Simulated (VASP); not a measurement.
# Relaxed cell of P2W: a test of cutoff and mesh

How far does the relaxed cell of P2W depend on cutoff and k mesh? The starting structure is a measured crystal structure from the Crystallography Open Database. The first relaxation on each setting starts from this cell expanded by 3 % in volume.

Program: VASP 6.6.1. Level of theory: Kohn-Sham DFT with plane waves and PAW; PBEsol. Results are calculated unless marked as measured.

### Step 1. Starting point

The structure is orthorhombic, space group Cmc2_1 (No. 36). Conventional cell: a = 3.165 Å, b = 11.160 Å, c = 4.973 Å, α = 90.00°, β = 90.00°, γ = 90.00°. W has 7 P at 2.48 to 2.49 Å nearest. Nearest to P lie 1 P at 2.15 Å and 3 W at 2.49 Å. Nearest to P lie 1 P at 2.15 Å and 4 W at 2.48 to 2.49 Å. Farther neighbours are not listed.

Structure file:

```
W P
1.0
     1.58245   -5.57995    0.00000
     1.58245    5.57995    0.00000
     0.00000    0.00000    4.97320
W P
2 4
Direct
  0.09314 0.90686 0.50000
  0.90686 0.09314 0.00000
  0.29800 0.70200 0.30030
  0.70200 0.29800 0.80030
  0.42990 0.57010 0.61670
  0.57010 0.42990 0.11670
```

### Step 2. Reference relaxation

This run starts from the cell of an earlier relaxation, which isn't shown; the restart sets up the plane waves anew.

The input, INCAR:

```
SYSTEM = P2W
PREC = Accurate
ENCUT = 450
EDIFF = 1E-06
NELM = 100
ISMEAR = 1
SIGMA = 0.15
LREAL = .FALSE.
ALGO = Normal
GGA = PS
NBANDS = 22
LORBIT = 11
LWAVE = .FALSE.
LCHARG = .FALSE.
KPAR = 4
IBRION = 2
NSW = 50
ISIF = 3
EDIFFG = -0.004
```

The input, POSCAR:

```
P2W
1.0
    1.5736427584     -5.5692820866      0.0000000000
    1.5736427584      5.5692820866      0.0000000000
    0.0000000000      0.0000000000      4.9496552062
W P
2 4
Direct
    0.0932360706      0.9067639294      0.5004196639
    0.9067639294      0.0932360706      0.0004196639
    0.2969187769      0.7030812231      0.2994539576
    0.7030812231      0.2969187769      0.7994539576
    0.4297817786      0.5702182214      0.6171263785
    0.5702182214      0.4297817786      0.1171263785
```

The input, KPOINTS:

```
Automatic mesh
0
Gamma
10 10 6
0 0 0
```

PAW data sets: W and P (PBE family, release 64).

Launch:

```console
mpirun -np 4 vasp_std
```

What it wrote:

```text
[banner, memory and clock lines left out]
running    4 mpi-ranks, on    1 nodes
 distrk:  each k-point on    1 cores,    4 groups
 distr:  one band on    1 cores,    1 groups

 POSCAR found type information on POSCAR W P
 POSCAR found :  2 types and       6 ions
|                                                                             |
|               ----> ADVICE to this user running VASP <----                  |
|                                                                             |
|     You enforced a specific xc type in the INCAR file but a different       |
|     [... a line on the potential file left out ...]
|     I HOPE YOU KNOW WHAT YOU ARE DOING!                                     |
|                                                                             |

 LDA part: xc-table for (Slater+PW92), standard interpolation
 POSCAR, INCAR and KPOINTS ok, starting setup
 FFT: planning ... GRIDC
 FFT: planning ... GRID_SOFT
 FFT: planning ... GRID
 WAVECAR not read
 entering main loop
       N       E                     dE             d eps       ncg     rms          rms(c)
DAV:   1     0.102147365973E+03    0.10215E+03   -0.12843E+04  5456   0.115E+03
DAV:   2    -0.459869261627E+02   -0.14813E+03   -0.13896E+03  6976   0.252E+02
DAV:   3    -0.553394246518E+02   -0.93525E+01   -0.90055E+01  7544   0.555E+01
DAV:   4    -0.555412437563E+02   -0.20182E+00   -0.20056E+00  7416   0.864E+00
DAV:   5    -0.555455937687E+02   -0.43500E-02   -0.43460E-02  7480   0.117E+00    0.380E+01
DAV:   6    -0.539878482267E+02    0.15577E+01   -0.67785E+00  8378   0.130E+01    0.159E+01
DAV:   7    -0.537448128179E+02    0.24304E+00   -0.12371E+00  7328   0.666E+00    0.914E+00
DAV:   8    -0.536692140516E+02    0.75599E-01   -0.22308E-01  7694   0.304E+00    0.666E-01
DAV:   9    -0.536685871398E+02    0.62691E-03   -0.16865E-02  7134   0.752E-01    0.488E-01
DAV:  10    -0.536683820073E+02    0.20513E-03   -0.15193E-03  6942   0.230E-01    0.237E-01
DAV:  11    -0.536683346922E+02    0.47315E-04   -0.34540E-04  7348   0.106E-01    0.672E-02
DAV:  12    -0.536683395869E+02   -0.48947E-05   -0.61437E-05  6954   0.519E-02    0.184E-02
DAV:  13    -0.536683377047E+02    0.18822E-05   -0.45354E-06  6704   0.126E-02    0.900E-03
DAV:  14    -0.536683370566E+02    0.64802E-06   -0.14010E-06  4912   0.746E-03
   1 F= -.53668337E+02 E0= -.53668033E+02  d E =-.536683E+02
 curvature:   0.00 expect dE= 0.000E+00 dE for cont linesearch  0.000E+00
 trial: gam= 0.00000 g(F)=  0.878E-06 g(S)=  0.302E-05 ort = 0.000E+00 (trialstep = 0.100E+01)
 search vector abs. value=  0.390E-05
 reached required accuracy - stopping structural energy minimisation
```

Wall time 64 s (4 MPI ranks of AMD EPYC 7R43, shared host); peak memory 1.2 GiB.

Lines that name or quote the potential files are left out of all logs, and their timing lines are given in words.

Parts of OUTCAR (step 2):

```text
ion  position               nearest neighbor table
   1  0.093  0.907  0.500-   5 2.47   5 2.47   3 2.48   6 2.48   6 2.48   4 2.48   4 2.48   2 3.23
                             2 3.23
   2  0.907  0.093  0.000-   6 2.47   6 2.47   4 2.48   5 2.48   5 2.48   3 2.48   3 2.48   1 3.23
                             1 3.23
   3  0.297  0.703  0.299-   5 2.16   1 2.48   2 2.48   2 2.48
   4  0.703  0.297  0.799-   6 2.16   2 2.48   1 2.48   1 2.48
   5  0.430  0.570  0.617-   3 2.16   1 2.47   1 2.47   2 2.48   2 2.48   6 2.93   6 2.93
   6  0.570  0.430  0.117-   4 2.16   2 2.47   2 2.47   1 2.48   1 2.48   5 2.93   5 2.93

  LATTYP: Found a base centered orthorhombic cell.
 ALAT       =     3.1472855168
 B/A-ratio  =     3.5391019066
 C/A-ratio  =     1.5726743506

 Subroutine GETGRP returns: Found  4 space group operations
 (whereof  2 operations were pure point group operations)

The static configuration has the point symmetry C_1h.
 The point group associated with its full space group is C_2v.

 Found    124 irreducible k-points:

   k-points           NKPTS =    124   k-points in BZ     NKDIM =    124   number of bands    NBANDS=     22

   dimension x,y,z NGX =    40 NGY =   40 NGZ =   36
   dimension x,y,z NGXF=    80 NGYF=   80 NGZF=   72

   ENCUT  =  450.0 eV  33.07 Ry    5.75 a.u.  10.01 10.01  8.56*2*pi/ulx,y,z

   NELECT =      32.0000    total number of electrons

 k-points in reciprocal lattice and weights: Automatic mesh
   0.00000000  0.00000000  0.00000000       0.002
   0.10000000  0.00000000  0.00000000       0.007
   0.20000000  0.00000000  0.00000000       0.007
   0.30000000 -0.00000000  0.00000000       0.007
   0.40000000 -0.00000000  0.00000000       0.007
   0.50000000 -0.00000000  0.00000000       0.003
   0.10000000  0.10000000  0.00000000       0.003
   0.20000000  0.10000000  0.00000000       0.007
   0.30000000  0.10000000  0.00000000       0.007
[...]
-0.40000000  0.40000000  0.50000000       0.003
   0.50000000  0.50000000  0.50000000       0.002

 average (electrostatic) potential at core
       1 -36.0391       2 -36.0391       3 -79.6694       4 -79.6694       5 -79.9546
       6 -79.9546

 E-fermi :   9.2858

 k-point     1 :       0.0000    0.0000    0.0000
  band No.  band energies     occupation
    ...
     12       6.7591      2.00000
     13       7.1365      2.00000
     14       7.7407      2.00000
     15       8.0185      2.00000
     16       8.3943      2.00000
     17       9.5835     -0.01682
     18      10.6349     -0.00000
     19      10.6458     -0.00000
     20      11.3103     -0.00000
     21      12.1647     -0.00000
    ...

 k-point     2 :       0.1000    0.0000    0.0000
  band No.  band energies     occupation
    ...
     12       6.7043      2.00000
     13       7.0020      2.00000
     14       7.6673      2.00000
     15       8.1904      2.00000
     16       8.6395      2.00000
     17       9.9639     -0.00000
     18      10.3950     -0.00000
     19      10.9988     -0.00000
     20      11.4053     -0.00000
     21      12.0657     -0.00000
    ...

 k-point     3 :       0.2000    0.0000    0.0000
  band No.  band energies     occupation
    ...
     12       6.4155      2.00000
     13       6.7002      2.00000
     14       7.2697      2.00000
     15       8.3381      2.00000
     16       9.0802      2.06558
     17      10.0841     -0.00000
     18      10.3061     -0.00000
     19      11.4071     -0.00000
     20      11.6945     -0.00000
     21      12.3627      0.00000
    ...

  Total       -0.0026920     -0.0177869     -0.0071952      0.0000000      0.0000000      0.0000000
  in kB       -0.0497137     -0.3284732     -0.1328753      0.0000000      0.0000000      0.0000000
  external PRESSURE =      -0.1703541 kB  Pullay stress =       0.0000000 kB

  energy-cutoff  :      450.00
  volume of cell :       86.76
      direct lattice vectors                 reciprocal lattice vectors
     1.573642758 -5.569282087  0.000000000     0.317734122 -0.089778178  0.000000000
     1.573642758  5.569282087  0.000000000     0.317734122  0.089778178  0.000000000
     0.000000000  0.000000000  4.949655206     0.000000000  0.000000000  0.202034275

 POSITION                                       TOTAL-FORCE (eV/Angst)
 -----------------------------------------------------------------------------------
      1.57364      4.53077      2.47690         0.000000      0.000469      0.000041
      1.57364     -4.53077      0.00208         0.000000     -0.000469      0.000041
      1.57364      2.26203      1.48219         0.000000     -0.000158     -0.001836
      1.57364     -2.26203      3.95702         0.000000      0.000158     -0.001836
      1.57364      0.78213      3.05456         0.000000      0.001503      0.001795
      1.57364     -0.78213      0.57974         0.000000     -0.001503      0.001795
 -----------------------------------------------------------------------------------
    total drift:                               -0.000000      0.000000      0.000629

  FREE ENERGIE OF THE ION-ELECTRON SYSTEM (eV)
  ---------------------------------------------------
  free  energy   TOTEN  =       -53.6683370566 eV

  energy  without entropy=      -53.6674240473  energy(sigma->0) =      -53.66803272

 reached required accuracy - stopping structural energy minimisation

 total charge
# of ion       s       p       d       tot
------------------------------------------
    1        0.562   0.686   4.468   5.716
    2        0.562   0.686   4.468   5.716
    3        1.030   1.454   0.000   2.484
    4        1.030   1.454   0.000   2.484
    5        1.022   1.465   0.000   2.487
    6        1.022   1.465   0.000   2.487
--------------------------------------------------
tot          5.228   7.209   8.936  21.373

[... 3 further parts left out ...]
```

CONTCAR:

```
P2W
   1.00000000000000
     1.5736427583999999   -5.5692820866000003    0.0000000000000000
     1.5736427583999999    5.5692820866000003    0.0000000000000000
     0.0000000000000000    0.0000000000000000    4.9496552062000001
  W               P
     2     4
Direct
     0.0932360705999997    0.9067639294000003    0.5004196638999971
     0.9067639294000003    0.0932360705999997    0.0004196638999971
     0.2969187769000001    0.7030812230999999    0.2994539576000008
     0.7030812230999999    0.2969187769000001    0.7994539576000008
     0.4297817786000024    0.5702182213999976    0.6171263784999965
     0.5702182213999976    0.4297817786000024    0.1171263784999965
```

The PAW data sets were made with PBE, which is usual practice but a small mismatch for other functionals. The data set W keeps the semicore shell frozen, which is cheaper and a little less accurate. The run keeps the 4 symmetry operations of its start, so it cannot find a distortion of lower symmetry.

The reference relaxation ends at 14.460 Å³ an atom.

### Step 3. Relaxation with a cutoff of 260 eV

Against step 2 the input has ENCUT = 260. This run starts from the cell of an earlier relaxation, which isn't shown; the restart sets up the plane waves anew.

INCAR: that of step 2 with these lines changed.

```diff
@@ -2,3 +2,3 @@
 PREC = Accurate
-ENCUT = 450
+ENCUT = 260
 EDIFF = 1E-06
```

The input, POSCAR:

```
P2W
1.0
    1.5717906754     -5.5641401636      0.0000000000
    1.5717906754      5.5641401636      0.0000000000
    0.0000000000      0.0000000000      4.9442323883
W P
2 4
Direct
    0.0932081636      0.9067918364      0.5004806894
    0.9067918364      0.0932081636      0.0004806894
    0.2967731055      0.7032268945      0.2993184857
    0.7032268945      0.2967731055      0.7993184857
    0.4297284522      0.5702715478      0.6172008249
    0.5702715478      0.4297284522      0.1172008249
```

KPOINTS is that of step 2.

Launch:

```console
mpirun -np 4 vasp_std
```

What it wrote:

```text
[banner, memory and clock lines left out]
running    4 mpi-ranks, on    1 nodes
[...]
[... a notice as in an earlier step ...]

 LDA part: xc-table for (Slater+PW92), standard interpolation
 POSCAR, INCAR and KPOINTS ok, starting setup
[...]
entering main loop
       N       E                     dE             d eps       ncg     rms          rms(c)
DAV:   1     0.523489065468E+02    0.52349E+02   -0.90543E+03  5456   0.729E+02
DAV:   2    -0.504898684685E+02   -0.10284E+03   -0.97100E+02  7238   0.172E+02
DAV:   3    -0.553545647240E+02   -0.48647E+01   -0.47160E+01  7338   0.370E+01
DAV:   4    -0.554425789139E+02   -0.88014E-01   -0.87565E-01  7194   0.522E+00
[...]
DAV:  12    -0.535745788931E+02   -0.19571E-05   -0.78203E-05  6926   0.547E-02    0.199E-02
DAV:  13    -0.535745768035E+02    0.20897E-05   -0.42882E-06  6794   0.123E-02    0.973E-03
DAV:  14    -0.535745764633E+02    0.34014E-06   -0.96029E-07  4392   0.562E-03
   1 F= -.53574576E+02 E0= -.53574276E+02  d E =-.535746E+02
[...]
N       E                     dE             d eps       ncg     rms          rms(c)
DAV:   1    -0.535745905357E+02   -0.13732E-04   -0.14572E-03  6056   0.218E-01    0.916E-02
DAV:   2    -0.535745677425E+02    0.22793E-04   -0.39407E-05  6716   0.362E-02    0.536E-02
DAV:   3    -0.535745591582E+02    0.85843E-05   -0.25376E-05  6290   0.247E-02    0.836E-03
DAV:   4    -0.535745593467E+02   -0.18851E-06   -0.55360E-07  4036   0.450E-03
   2 F= -.53574559E+02 E0= -.53574262E+02  d E =0.171166E-04
 trial-energy change:    0.000017  1 .order    0.000020   -0.000042    0.000082
 step:   0.3403(harm=  0.3403)  dis= 0.00005  next Energy=   -53.574584 (dE=-0.719E-05)
[...]
N       E                     dE             d eps       ncg     rms          rms(c)
DAV:   1    -0.535746026441E+02   -0.43486E-04   -0.63739E-04  6038   0.144E-01    0.603E-02
DAV:   2    -0.535745911438E+02    0.11500E-04   -0.17552E-05  6614   0.242E-02    0.353E-02
DAV:   3    -0.535745852232E+02    0.59206E-05   -0.11107E-05  6314   0.163E-02    0.543E-03
DAV:   4    -0.535745850852E+02    0.13807E-06   -0.23478E-07  3238   0.292E-03
   3 F= -.53574585E+02 E0= -.53574286E+02  d E =-.862182E-05
[...]
reached required accuracy - stopping structural energy minimisation
```

Wall time 72 s (4 MPI ranks); peak memory 0.73 GiB; 4.7 min of CPU time.

From OUTCAR (step 3):

```text
  Total        0.0017187     -0.0001076      0.0029561      0.0000000      0.0000000      0.0000000
  in kB        0.0318523     -0.0019937      0.0547843      0.0000000      0.0000000      0.0000000
  external PRESSURE =       0.0282143 kB  Pullay stress =       0.0000000 kB

 POSITION                                       TOTAL-FORCE (eV/Angst)
 -----------------------------------------------------------------------------------
      1.57163      4.52633      2.47424         0.000000      0.000632     -0.000119
      1.57163     -4.52633      0.00237         0.000000     -0.000632     -0.000119
      1.57163      2.26127      1.47970         0.000000      0.001104     -0.001717
      1.57163     -2.26127      3.95157         0.000000     -0.001104     -0.001717
      1.57163      0.78189      3.05133         0.000000      0.001315      0.001836
      1.57163     -0.78189      0.57946         0.000000     -0.001315      0.001836
 -----------------------------------------------------------------------------------
    total drift:                               -0.000001     -0.000000      0.000797

  FREE ENERGIE OF THE ION-ELECTRON SYSTEM (eV)
  ---------------------------------------------------
  free  energy   TOTEN  =       -53.5745850852 eV

  energy  without entropy=      -53.5736864759  energy(sigma->0) =      -53.57428555

[... 2 parts as in an earlier step ...]

[... 2 further parts left out ...]
[key lines of the parts left out:]
E-fermi :   9.3396
```

With a cutoff of 260 eV the cell ends at 14.409 Å³ an atom, -0.35 % from the reference.

### Step 4. Relaxation with a 5×5×4 mesh

Against step 2 the input has a 5×5×4 mesh. This run starts from the cell of an earlier relaxation, which isn't shown; the restart sets up the plane waves anew.

INCAR: that of step 3 with these lines changed.

```diff
@@ -2,3 +2,3 @@
 PREC = Accurate
-ENCUT = 260
+ENCUT = 450
 EDIFF = 1E-06
```

The input, POSCAR:

```
P2W
1.0
    1.5760095927     -5.5790344374      0.0000000000
    1.5760095927      5.5790344374      0.0000000000
    0.0000000000      0.0000000000      4.9285333014
W P
2 4
Direct
    0.0933686096      0.9066313904      0.5010285795
    0.9066313904      0.0933686096      0.0010285795
    0.2963541333      0.7036458667      0.2992081263
    0.7036458667      0.2963541333      0.7992081263
    0.4297076994      0.5702923006      0.6167632942
    0.5702923006      0.4297076994      0.1167632942
```

The input, KPOINTS:

```
Automatic mesh
0
Gamma
5 5 4
0 0 0
```

Launch:

```console
mpirun -np 4 vasp_std
```

What it wrote:

```text
[... set-up lines as in an earlier step ...]
 entering main loop
       N       E                     dE             d eps       ncg     rms          rms(c)
DAV:   1     0.101312643530E+03    0.10131E+03   -0.12874E+04  1188   0.115E+03
DAV:   2    -0.461840088220E+02   -0.14750E+03   -0.13922E+03  1528   0.251E+02
DAV:   3    -0.552812887522E+02   -0.90973E+01   -0.87639E+01  1616   0.544E+01
DAV:   4    -0.554883080731E+02   -0.20702E+00   -0.20559E+00  1628   0.898E+00
[...]
DAV:  12    -0.536354363094E+02   -0.27357E-05   -0.74403E-05  1572   0.576E-02    0.181E-02
DAV:  13    -0.536354346613E+02    0.16481E-05   -0.49222E-06  1488   0.133E-02    0.998E-03
DAV:  14    -0.536354338764E+02    0.78494E-06   -0.15821E-06  1024   0.811E-03
   1 F= -.53635434E+02 E0= -.53635474E+02  d E =-.536354E+02
[...]
reached required accuracy - stopping structural energy minimisation
```

It took 24 s on 4 MPI ranks; peak memory 0.87 GiB; 91 s of CPU time.

OUTCAR, selected parts (step 4):

```text
  Total        0.0019150     -0.0049727      0.0042761      0.0000000      0.0000000      0.0000000
  in kB        0.0354015     -0.0919249      0.0790491      0.0000000      0.0000000      0.0000000
  external PRESSURE =       0.0075086 kB  Pullay stress =       0.0000000 kB

 POSITION                                       TOTAL-FORCE (eV/Angst)
 -----------------------------------------------------------------------------------
      1.57601      4.53722      2.46934         0.000000     -0.000598      0.001104
      1.57601     -4.53722      0.00507         0.000000      0.000598      0.001104
      1.57601      2.27229      1.47466         0.000000      0.000044     -0.001875
      1.57601     -2.27229      3.93892         0.000000     -0.000044     -0.001875
      1.57601      0.78433      3.03974         0.000000      0.001416      0.000770
      1.57601     -0.78433      0.57547         0.000000     -0.001416      0.000770
 -----------------------------------------------------------------------------------
    total drift:                               -0.000000     -0.000000      0.000665

  FREE ENERGIE OF THE ION-ELECTRON SYSTEM (eV)
  ---------------------------------------------------
  free  energy   TOTEN  =       -53.6354338764 eV

  energy  without entropy=      -53.6355549138  energy(sigma->0) =      -53.63547422

[... 1 part as in an earlier step ...]

[... 3 further parts left out ...]
[key lines of the parts left out:]
E-fermi :   9.4186
```

With a 5×5×4 mesh the cell ends at 14.445 Å³ an atom, -0.10 % from the reference, a by +0.2 %, b by +0.2 % and c by -0.4 %.

(Continued in part 2 of 2.)

[Lines on the potential files, build, host, timing and source positions are cut from VASP's logs without a mark.]

[Logs are printed without paths, hosts, clocks, repeated set-up lines and the standing remarks that a program may print on its own settings, such as how far it seeks lower states.]

[Hosts, paths, dates, database ids (printed as entryN), source tags and the programs' standing remarks are cut or masked in the printed files.]
